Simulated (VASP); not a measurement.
# GW on SnS2, part 2 of 4

Aim: the quasiparticle gap of SnS2, and what it costs to get it. The cell is of the CdI2 type, one of the forms listed for this formula. The start joins lattice constants measured in a paper with the fractional positions of a database entry.

VASP 6.6.1, plane waves and PAW; the level of theory is named at each step.

So far. Step 2 (Ground state): The cell has a gap of 1.38 eV on mesh and path and a pressure of +2.5 GPa, which holds the misfit of the given cell and coordinates with this functional, and any error of cutoff, mesh and data sets. Spin-orbit coupling is left out, which can shift or reorder these edges.

**3. Empty bands**

Level of this step: PBE; plane waves and PAW (Sn_d_GW, S_GW) (VASP).

The next step needs empty bands that the ground-state run didn't converge, so the Hamiltonian is diagonalised exactly for NBANDS bands, in a single step. LOPTICS writes the k-derivatives of the orbitals (WAVEDER), which give the long-wavelength limit of the screening.

File INCAR:

```
SYSTEM = SnS2
PREC = Accurate
ENCUT = 330
ISMEAR = 0
SIGMA = 0.01
LREAL = .FALSE.
GGA = PE
NBANDS = 160
ALGO = Exact
NELM = 1
LWAVE = .TRUE.
LCHARG = .FALSE.
LOPTICS = .TRUE.
NEDOS = 1000
CSHIFT = 0.1
```

File POSCAR:

```
SnS2
1.0
    3.6456000000      0.0000000000      0.0000000000
   -1.8228000000      3.1571820000      0.0000000000
    0.0000000000      0.0000000000      5.8934000000
Sn S
1 2
Direct
    0.0000000000      0.0000000000      0.0000000000
    0.3333333300      0.6666666700      0.2521773073
    0.6666666700      0.3333333300      0.7478226927
```

File KPOINTS:

```
Automatic mesh
0
Gamma
6 6 4
0 0 0
```

The projector-augmented-wave data sets are Sn_d_GW and S_GW (PBE family, release 64).

Started as:

```bash
mpirun -np 8 vasp_std
```

The log of the run:

```text
[banner, memory and clock lines left out]
running    8 mpi-ranks, on    1 nodes
 distrk:  each k-point on    8 cores,    1 groups
 distr:  one band on    1 cores,    8 groups

 POSCAR found type information on POSCAR SnS
 POSCAR found :  2 types and       3 ions
 [... a notice as in an earlier step ...]

 LDA part: xc-table for (Slater+PW92), standard interpolation
 found WAVECAR, reading the header
  number of bands has changed, file:    19 present:   160
  trying to continue reading WAVECAR, but it might fail
 POSCAR, INCAR and KPOINTS ok, starting setup
 FFT: planning ... GRIDC
 FFT: planning ... GRID_SOFT
 FFT: planning ... GRID
 reading WAVECAR
 random initialization beyond band           19
 the WAVECAR file was read successfully
 initial charge from wavefunction
 entering main loop
       N       E                     dE             d eps       ncg     rms          rms(c)
DIA:   1    -0.131218302334E+02   -0.13122E+02    0.00000E+00     0   0.000E+00
   1 F= -.13121830E+02 E0= -.13121830E+02  d E =-.135022E-61
 writing wavefunctions
 optical routines
 imaginary and real dielectric function
 recalculating local potential from charge density
 direction            1
 direction            2
 direction            3
```

Elapsed: 15 s, on 8 MPI ranks of Intel Xeon Platinum 8259CL at 2.50GHz (Skylake/Cascade Lake), shared host; peak memory 1.5 GiB; 95 s of CPU time.

From OUTCAR (step 3):

```text
The static configuration has the point symmetry D_3d.

 Found     24 irreducible k-points:

   k-points           NKPTS =     24   k-points in BZ     NKDIM =     24   number of bands    NBANDS=    160

   NELECT =      26.0000    total number of electrons

 E-fermi :   3.8782

 k-point     1 :       0.0000    0.0000    0.0000
  band No.  band energies     occupation
    ...
      9       3.1805      2.00000
     10       3.1805      2.00000
     11       3.4436      2.00000
     12       3.4436      2.00000
     13       3.7632      2.00000
     14       5.6862      0.00000
     15       7.4692      0.00000
     16       9.2276      0.00000
     17       9.2276      0.00000
     18      12.6482      0.00000
    ...

 k-point     3 :       0.3333   -0.0000    0.0000
  band No.  band energies     occupation
    ...
      9      -0.1478      2.00000
     10       1.0753      2.00000
     11       1.6070      2.00000
     12       3.2924      2.00000
     13       3.5838      2.00000
     14       5.8928      0.00000
     15       8.4481      0.00000
     16       9.9283      0.00000
     17      10.0702      0.00000
     18      10.9021      0.00000
    ...

  Total        1.2035072      1.2035070      0.7336156      0.0000000      0.0000000      0.0000000
  in kB       28.4265873     28.4265835     17.3278455      0.0000000      0.0000000      0.0000000
  external PRESSURE =      24.7270054 kB  Pullay stress =       0.0000000 kB

 POSITION                                       TOTAL-FORCE (eV/Angst)
 -----------------------------------------------------------------------------------
      0.00000      0.00000      0.00000         0.000000      0.000000      0.000000
     -0.00000      2.10479      1.48618         0.000000     -0.000000      0.006096
      1.82280      1.05239      4.40722        -0.000000      0.000000     -0.006096
 -----------------------------------------------------------------------------------
    total drift:                               -0.000000     -0.000000      0.000000

  FREE ENERGIE OF THE ION-ELECTRON SYSTEM (eV)
  ---------------------------------------------------
  free  energy   TOTEN  =       -13.1218302334 eV

  energy  without entropy=      -13.1218302334  energy(sigma->0) =      -13.12183023

 plasma frequency squared (from intraband transitions) (eV^2)
  --------------------------------------------------------------------------------------
       0.000      -0.000       0.000
       0.000       0.000       0.000
       0.000      -0.000       0.000

[... 12 parts as in an earlier step ...]
```

The gap is read on the k-mesh alone, so it is an upper bound where the band edges lie off the mesh.

A gap read on the k-mesh alone can miss the band edges.

This step gave:

- gap on the k-mesh: 1.448 eV
- least direct gap on the k-mesh: 1.887 eV

WAVECAR now holds 160 bands for 26 electrons. Its independent-particle dielectric tensor has xx, yy, zz = 9.7, 9.7, 8.8 on this mesh, which isn't tested for convergence in mesh or bands and lacks local fields.

**4. G0W0, ENCUTGW 100, bands in the sums 160**

This step: G0W0 on PBE; plane waves and PAW (Sn_d_GW, S_GW) (VASP 6.6.1).

One pass of GW corrects the levels to first order, with G and W from the starting orbitals.

File INCAR:

```
SYSTEM = SnS2
PREC = Accurate
ENCUT = 330
ISMEAR = 0
SIGMA = 0.01
LREAL = .FALSE.
GGA = PE
NBANDS = 160
ALGO = EVGW0
NELMGW = 1
ENCUTGW = 100
NOMEGA = 48
PRECFOCK = Fast
NBANDSGW = 24
LWAVE = .FALSE.
LCHARG = .FALSE.
```

POSCAR is that of step 3.

KPOINTS is that of step 3.

Started as:

```bash
mpirun -np 8 vasp_std
```

The log of the run:

```text
[banner, memory and clock lines left out]
running    8 mpi-ranks, on    1 nodes
 distrk:  each k-point on    8 cores,    1 groups
 distr:  one band on    1 cores,    8 groups

 POSCAR found type information on POSCAR SnS
 POSCAR found :  2 types and       3 ions
 [... a notice as in an earlier step ...]

|                                                                             |
|           W    W    AA    RRRRR   N    N  II  N    N   GGGG   !!!           |
|           W    W   A  A   R    R  NN   N  II  NN   N  G    G  !!!           |
|           W    W  A    A  R    R  N N  N  II  N N  N  G       !!!           |
|           W WW W  AAAAAA  RRRRR   N  N N  II  N  N N  G  GGG   !            |
|           WW  WW  A    A  R   R   N   NN  II  N   NN  G    G                |
|           W    W  A    A  R    R  N    N  II  N    N   GGGG   !!!           |
|                                                                             |
|     The default for ENCUTGWSOFT is different in this version of VASP.       |
|     please manually set ENCUTGWSOFT =100 in the INCAR file.                 |
|                                                                             |

 LDA part: xc-table for (Slater+PW92), standard interpolation
 found WAVECAR, reading the header
 POSCAR, INCAR and KPOINTS ok, starting setup
 FFT: planning ... GRIDC
 FFT: planning ... GRID_SOFT
 FFT: planning ... GRID
 reading WAVECAR
 the WAVECAR file was read successfully
 initial charge from wavefunction
 available memory per node:     56.84 GB, setting MAXMEM to     58208

 The Fermi energy was updated, please check that it is located mid-gap
 values below the HOMO (VB) or above the LUMO (CB) will cause erroneous energies
 E-fermi :   4.4870

 calculate exact exchange contribution
 the WAVEDER file was read successfully
energies w=
    0.000    0.000    0.610    0.000    1.217    0.000    1.819    0.000
    2.414    0.000    3.001    0.000    3.578    0.000    4.145    0.000
    4.701    0.000    5.247    0.000    5.784    0.000    6.311    0.000
    6.831    0.000    7.345    0.000    7.854    0.000    8.361    0.000
    8.866    0.000    9.373    0.000    9.883    0.000   10.399    0.000
   10.923    0.000   11.458    0.000   12.008    0.000   12.575    0.000
   13.165    0.000   13.781    0.000   14.428    0.000   15.114    0.000
   15.845    0.000   16.629    0.000   17.478    0.000   18.405    0.000
   19.425    0.000   20.559    0.000   21.832    0.000   23.279    0.000
   24.944    0.000   26.886    0.000   29.188    0.000   31.969    0.000
   35.399    0.000   39.741    0.000   45.419    0.000   53.156    0.000
   64.305    0.000   81.718    0.000  112.626    0.000  182.270    0.000
 responsefunction array rank=     168
 LDA part: xc-table for (Slater+PW92), standard interpolation

 min. memory requirement per mpi rank    251.4 MB, per node   2011.4 MB

 allocating   6 responsefunctions rank=   168
 shmem allocating  48 responsefunctions rank=   168
 response function shared by NCSHMEM nodes    1
 Doing            6  frequencies on each core in blocks of           48
NQ=   1    0.0000    0.0000    0.0000,
|.........|.........|.........|.........|.........|.........|.........|.........
 performed        734000 updates of chi_q(r,r)
 total number of BLAS operations        127.01 Gflops
NQ=   2    0.1667    0.0000    0.0000,
|.........|.........|.........|.........|.........|.........|.........|.........
 performed       2159000 updates of chi_q(r,r)
 total number of BLAS operations        380.26 Gflops
NQ=   3    0.3333   -0.0000    0.0000,
|.........|.........|.........|.........|.........|.........|.........|.........
 performed       3584000 updates of chi_q(r,r)
 total number of BLAS operations        647.28 Gflops
NQ=   4    0.5000   -0.0000    0.0000,
|.........|.........|.........|.........|.........|.........|.........|.........
 performed       4602000 updates of chi_q(r,r)
 total number of BLAS operations        855.95 Gflops
NQ=   5    0.1667    0.1667    0.0000,
|.........|.........|.........|.........|.........|.........|.........|.........
 performed       6027000 updates of chi_q(r,r)
 total number of BLAS operations       1116.04 Gflops
NQ=   6    0.3333    0.1667    0.0000,
|.........|.........|.........|.........|.........|.........|.........|.........
 performed       7683000 updates of chi_q(r,r)
 total number of BLAS operations       1438.50 Gflops
NQ=   7    0.3333    0.3333    0.0000,
|.........|.........|.........|.........|.........|.........|.........|.........
 performed       8571000 updates of chi_q(r,r)
 total number of BLAS operations       1618.15 Gflops
NQ=   8    0.0000    0.0000    0.2500,
|.........|.........|.........|.........|.........|.........|.........|.........
 performed       9459000 updates of chi_q(r,r)
 total number of BLAS operations       1761.44 Gflops
NQ=   9    0.1667    0.0000    0.2500,
|.........|.........|.........|.........|.........|.........|.........|.........
 performed      10884000 updates of chi_q(r,r)
 total number of BLAS operations       2024.99 Gflops
NQ=  10    0.0000    0.1667    0.2500,
|.........|.........|.........|.........|.........|.........|.........|.........
 performed      12294000 updates of chi_q(r,r)
 total number of BLAS operations       2285.70 Gflops
NQ=  11    0.3333   -0.0000    0.2500,
|.........|.........|.........|.........|.........|.........|.........|.........
 performed      13719000 updates of chi_q(r,r)
 total number of BLAS operations       2549.25 Gflops
NQ=  12    0.0000    0.3333    0.2500,
|.........|.........|.........|.........|.........|.........|.........|.........
 performed      15129000 updates of chi_q(r,r)
 total number of BLAS operations       2809.96 Gflops
NQ=  13    0.5000   -0.0000    0.2500,
|.........|.........|.........|.........|.........|.........|.........|.........
 performed      16554000 updates of chi_q(r,r)
 total number of BLAS operations       3073.51 Gflops
NQ=  14    0.1667    0.1667    0.2500,
|.........|.........|.........|.........|.........|.........|.........|.........
 performed      18210000 updates of chi_q(r,r)
 total number of BLAS operations       3404.30 Gflops
NQ=  15    0.3333    0.1667    0.2500,
|.........|.........|.........|.........|.........|.........|.........|.........
 performed      19866000 updates of chi_q(r,r)
 total number of BLAS operations       3718.54 Gflops
NQ=  16   -0.1667    0.5000    0.2500,
|.........|.........|.........|.........|.........|.........|.........|.........
 performed      21522000 updates of chi_q(r,r)
 total number of BLAS operations       4032.78 Gflops
NQ=  17    0.3333    0.3333    0.2500,
|.........|.........|.........|.........|.........|.........|.........|.........
 performed      22502000 updates of chi_q(r,r)
 total number of BLAS operations       4238.63 Gflops
NQ=  18    0.0000    0.0000    0.5000,
|.........|.........|.........|.........|.........|.........|.........|.........
 performed      23236000 updates of chi_q(r,r)
 total number of BLAS operations       4357.14 Gflops
NQ=  19    0.1667    0.0000    0.5000,
|.........|.........|.........|.........|.........|.........|.........|.........
 performed      24661000 updates of chi_q(r,r)
 total number of BLAS operations       4607.01 Gflops
NQ=  20    0.3333   -0.0000    0.5000,
|.........|.........|.........|.........|.........|.........|.........|.........
 performed      26086000 updates of chi_q(r,r)
 total number of BLAS operations       4899.03 Gflops
NQ=  21    0.5000   -0.0000    0.5000,
|.........|.........|.........|.........|.........|.........|.........|.........
 performed      27104000 updates of chi_q(r,r)
 total number of BLAS operations       5097.39 Gflops
NQ=  22    0.1667    0.1667    0.5000,
|.........|.........|.........|.........|.........|.........|.........|.........
 performed      28529000 updates of chi_q(r,r)
 total number of BLAS operations       5360.93 Gflops
NQ=  23    0.3333    0.1667    0.5000,
|.........|.........|.........|.........|.........|.........|.........|.........
 performed      30185000 updates of chi_q(r,r)
 total number of BLAS operations       5683.39 Gflops
NQ=  24    0.3333    0.3333    0.5000,
|.........|.........|.........|.........|.........|.........|.........|.........
 performed      31073000 updates of chi_q(r,r)
 total number of BLAS operations       5869.89 Gflops
 resolving degeneracies of screened two electron integrals

 calculate QP shifts <psi_nk| G(iteration)W_0 |psi_nk>: iteration 1
 entering main loop
```

Wall time 12 min (8 MPI ranks); peak memory 2.3 GiB.

From OUTCAR (step 4):

```text
The static configuration has the point symmetry D_3d.

 Found     24 irreducible k-points:

   k-points           NKPTS =     24   k-points in BZ     NKDIM =    144   number of bands    NBANDS=    160

   NELECT =      26.0000    total number of electrons

 E-fermi :   4.4870

 QP shifts <psi_nk| G(iteration)W_0 |psi_nk>: iteration 1
 for sc-GW calculations column KS-energies equals QP-energies in previous step
 and V_xc(KS)=  KS-energies - (<T + V_ion + V_H > + <T+V_H+V_ion>^1  + <V_x>^1)
 k-point   1 :       0.0000    0.0000    0.0000
  band No.  KS-energies  QP-energies   sigma(KS)   V_xc(KS)     V^pw_x(r,r')   Z            occupation Imag(sigma)
    ...
     10       3.1805       2.7607     -13.8662     -13.2969     -15.8770       0.7373       2.0000       0.1091
     11       3.4436       3.0725     -13.8856     -13.3785     -15.7871       0.7318       2.0000       0.1039
     12       3.4436       3.0725     -13.8856     -13.3785     -15.7871       0.7318       2.0000       0.1039
     13       3.7632       3.3377     -14.0364     -13.4568     -16.1190       0.7341       2.0000       0.1051
     14       5.6862       6.0801     -11.7260     -12.2322      -8.4311       0.7782       0.0000      -0.0418
     15       7.4692       7.7914      -9.9982     -10.4070      -6.0215       0.7881       0.0000      -0.0797
     16       9.2276       9.7338     -10.7929     -11.4486      -6.3148       0.7720       0.0000      -0.1364
     17       9.2276       9.7338     -10.7929     -11.4486      -6.3148       0.7720       0.0000      -0.1364
    ...

 k-point   2 :       0.1667    0.0000    0.0000
  band No.  KS-energies  QP-energies   sigma(KS)   V_xc(KS)     V^pw_x(r,r')   Z            occupation Imag(sigma)
    ...
     10       2.4044       1.9605     -13.2604     -12.6501     -15.3927       0.7273       2.0000       0.1389
     11       2.4236       1.9728     -13.4962     -12.8764     -15.7102       0.7275       2.0000       0.1377
     12       3.6735       3.3049     -14.0219     -13.5213     -15.8701       0.7362       2.0000       0.0967
     13       3.7310       3.3032     -13.9745     -13.3914     -16.0380       0.7337       2.0000       0.1040
     14       6.6321       7.1275     -12.3717     -13.0276      -8.8843       0.7553       0.0000      -0.0655
     15       8.2625       8.6294     -10.2438     -10.7124      -6.1129       0.7831       0.0000      -0.0942
     16       9.2595       9.7131     -10.7765     -11.3642      -6.4489       0.7717       0.0000      -0.1333
     17       9.6835      10.2252     -10.9854     -11.6917      -6.3907       0.7669       0.0000      -0.1589
    ...

 k-point   3 :       0.3333   -0.0000    0.0000
  band No.  KS-energies  QP-energies   sigma(KS)   V_xc(KS)     V^pw_x(r,r')   Z            occupation Imag(sigma)
    ...
     10       1.0753       0.5272     -12.6679     -11.9046     -15.5247       0.7180       2.0000       0.2514
     11       1.6070       1.1231     -13.2095     -12.5396     -15.6881       0.7223       2.0000       0.1843
     12       3.2924       2.8373     -13.5272     -12.9019     -15.6389       0.7278       2.0000       0.1132
     13       3.5838       3.1981     -13.9631     -13.4378     -15.8428       0.7345       2.0000       0.0990
     14       5.8928       6.2974     -11.6075     -12.1356      -8.2414       0.7662       0.0000      -0.0554
     15       8.4481       8.8320     -10.3215     -10.8140      -6.1787       0.7796       0.0000      -0.1002
     16       9.9283      10.4634     -10.8634     -11.5680      -6.2809       0.7594       0.0000      -0.1694
     17      10.0702      10.3603      -9.4566      -9.8309      -5.1366       0.7750       0.0000      -0.1293
    ...

[... 7 parts as in an earlier step ...]

[... 5 further parts left out ...]
```

Numbers from this step:

- quasiparticle gap on the mesh: 2.223 eV
- smallest direct quasiparticle gap on the mesh: 2.647 eV
- gap of the starting orbitals on the mesh: 1.448 eV

GW takes the gap from 1.448 to 2.223 eV. The mesh misses a band edge: at the starting level the path gave a gap 0.07 eV smaller. Spin-orbit coupling is left out. The value holds for 160 bands, ENCUTGW = 100 eV and this mesh, and isn't shown to be converged in them.

**5. Empty bands**

This step: PBE; plane waves and PAW (Sn_d_GW, S_GW) (VASP 6.6.1).

The empty bands are made again, for the run that follows.

File INCAR:

```
SYSTEM = SnS2
PREC = Accurate
ENCUT = 330
ISMEAR = 0
SIGMA = 0.01
LREAL = .FALSE.
GGA = PE
NBANDS = 256
ALGO = Exact
NELM = 1
LWAVE = .TRUE.
LCHARG = .FALSE.
LOPTICS = .TRUE.
NEDOS = 1000
CSHIFT = 0.1
```

POSCAR is that of step 4.

KPOINTS is that of step 4.

Started as:

```bash
mpirun -np 8 vasp_std
```

The log of the run:

```text
[banner, memory and clock lines left out]
running    8 mpi-ranks, on    1 nodes
[...]
[... a notice as in an earlier step ...]

 LDA part: xc-table for (Slater+PW92), standard interpolation
 found WAVECAR, reading the header
  number of bands has changed, file:    19 present:   256
  trying to continue reading WAVECAR, but it might fail
 POSCAR, INCAR and KPOINTS ok, starting setup
[...]
reading WAVECAR
 random initialization beyond band           19
 the WAVECAR file was read successfully
 initial charge from wavefunction
 entering main loop
       N       E                     dE             d eps       ncg     rms          rms(c)
DIA:   1    -0.131218302333E+02   -0.13122E+02    0.00000E+00     0   0.000E+00
   1 F= -.13121830E+02 E0= -.13121830E+02  d E =-.369321E-22
 writing wavefunctions
 optical routines
 imaginary and real dielectric function
 recalculating local potential from charge density
 direction            1
 direction            2
 direction            3
```

The job ended after 12 s (8 MPI ranks; peak memory 1.6 GiB; 91 s of CPU time).

Parts of OUTCAR (step 5):

```text
  Total        1.2035072      1.2035070      0.7336156     -0.0000000      0.0000000      0.0000000
  in kB       28.4265873     28.4265835     17.3278456     -0.0000000      0.0000000      0.0000000
  external PRESSURE =      24.7270055 kB  Pullay stress =       0.0000000 kB

 POSITION                                       TOTAL-FORCE (eV/Angst)
 -----------------------------------------------------------------------------------
      0.00000      0.00000      0.00000         0.000000      0.000000      0.000000
     -0.00000      2.10479      1.48618        -0.000000      0.000000      0.006096
      1.82280      1.05239      4.40722         0.000000     -0.000000     -0.006096
 -----------------------------------------------------------------------------------
    total drift:                               -0.000000     -0.000000      0.000000

  FREE ENERGIE OF THE ION-ELECTRON SYSTEM (eV)
  ---------------------------------------------------
  free  energy   TOTEN  =       -13.1218302333 eV

  energy  without entropy=      -13.1218302333  energy(sigma->0) =      -13.12183023

[... 1 part as in an earlier step ...]

[... 2 further parts left out ...]
[key lines of the parts left out:]
E-fermi :   3.8276
```

WAVECAR now holds 256 bands for 26 electrons.

[end of part 2 of 4]

[Lines on the potential files, build, host, timing and source positions are cut from VASP's logs without a mark.]

[Logs are printed without paths, hosts, clocks, repeated set-up lines and the standing remarks that a program may print on its own settings, such as how far it seeks lower states.]

[Hosts, paths, dates, database ids (printed as entryN), source tags and the programs' standing remarks are cut or masked in the printed files.]

[Pressures printed for these runs are not shown converged in the cutoff: they can be off by several GPa and have the wrong sign.]

[In band tables of VASP the shares of atoms and orbitals are scaled to a sum of 1 inside the atoms' spheres.]
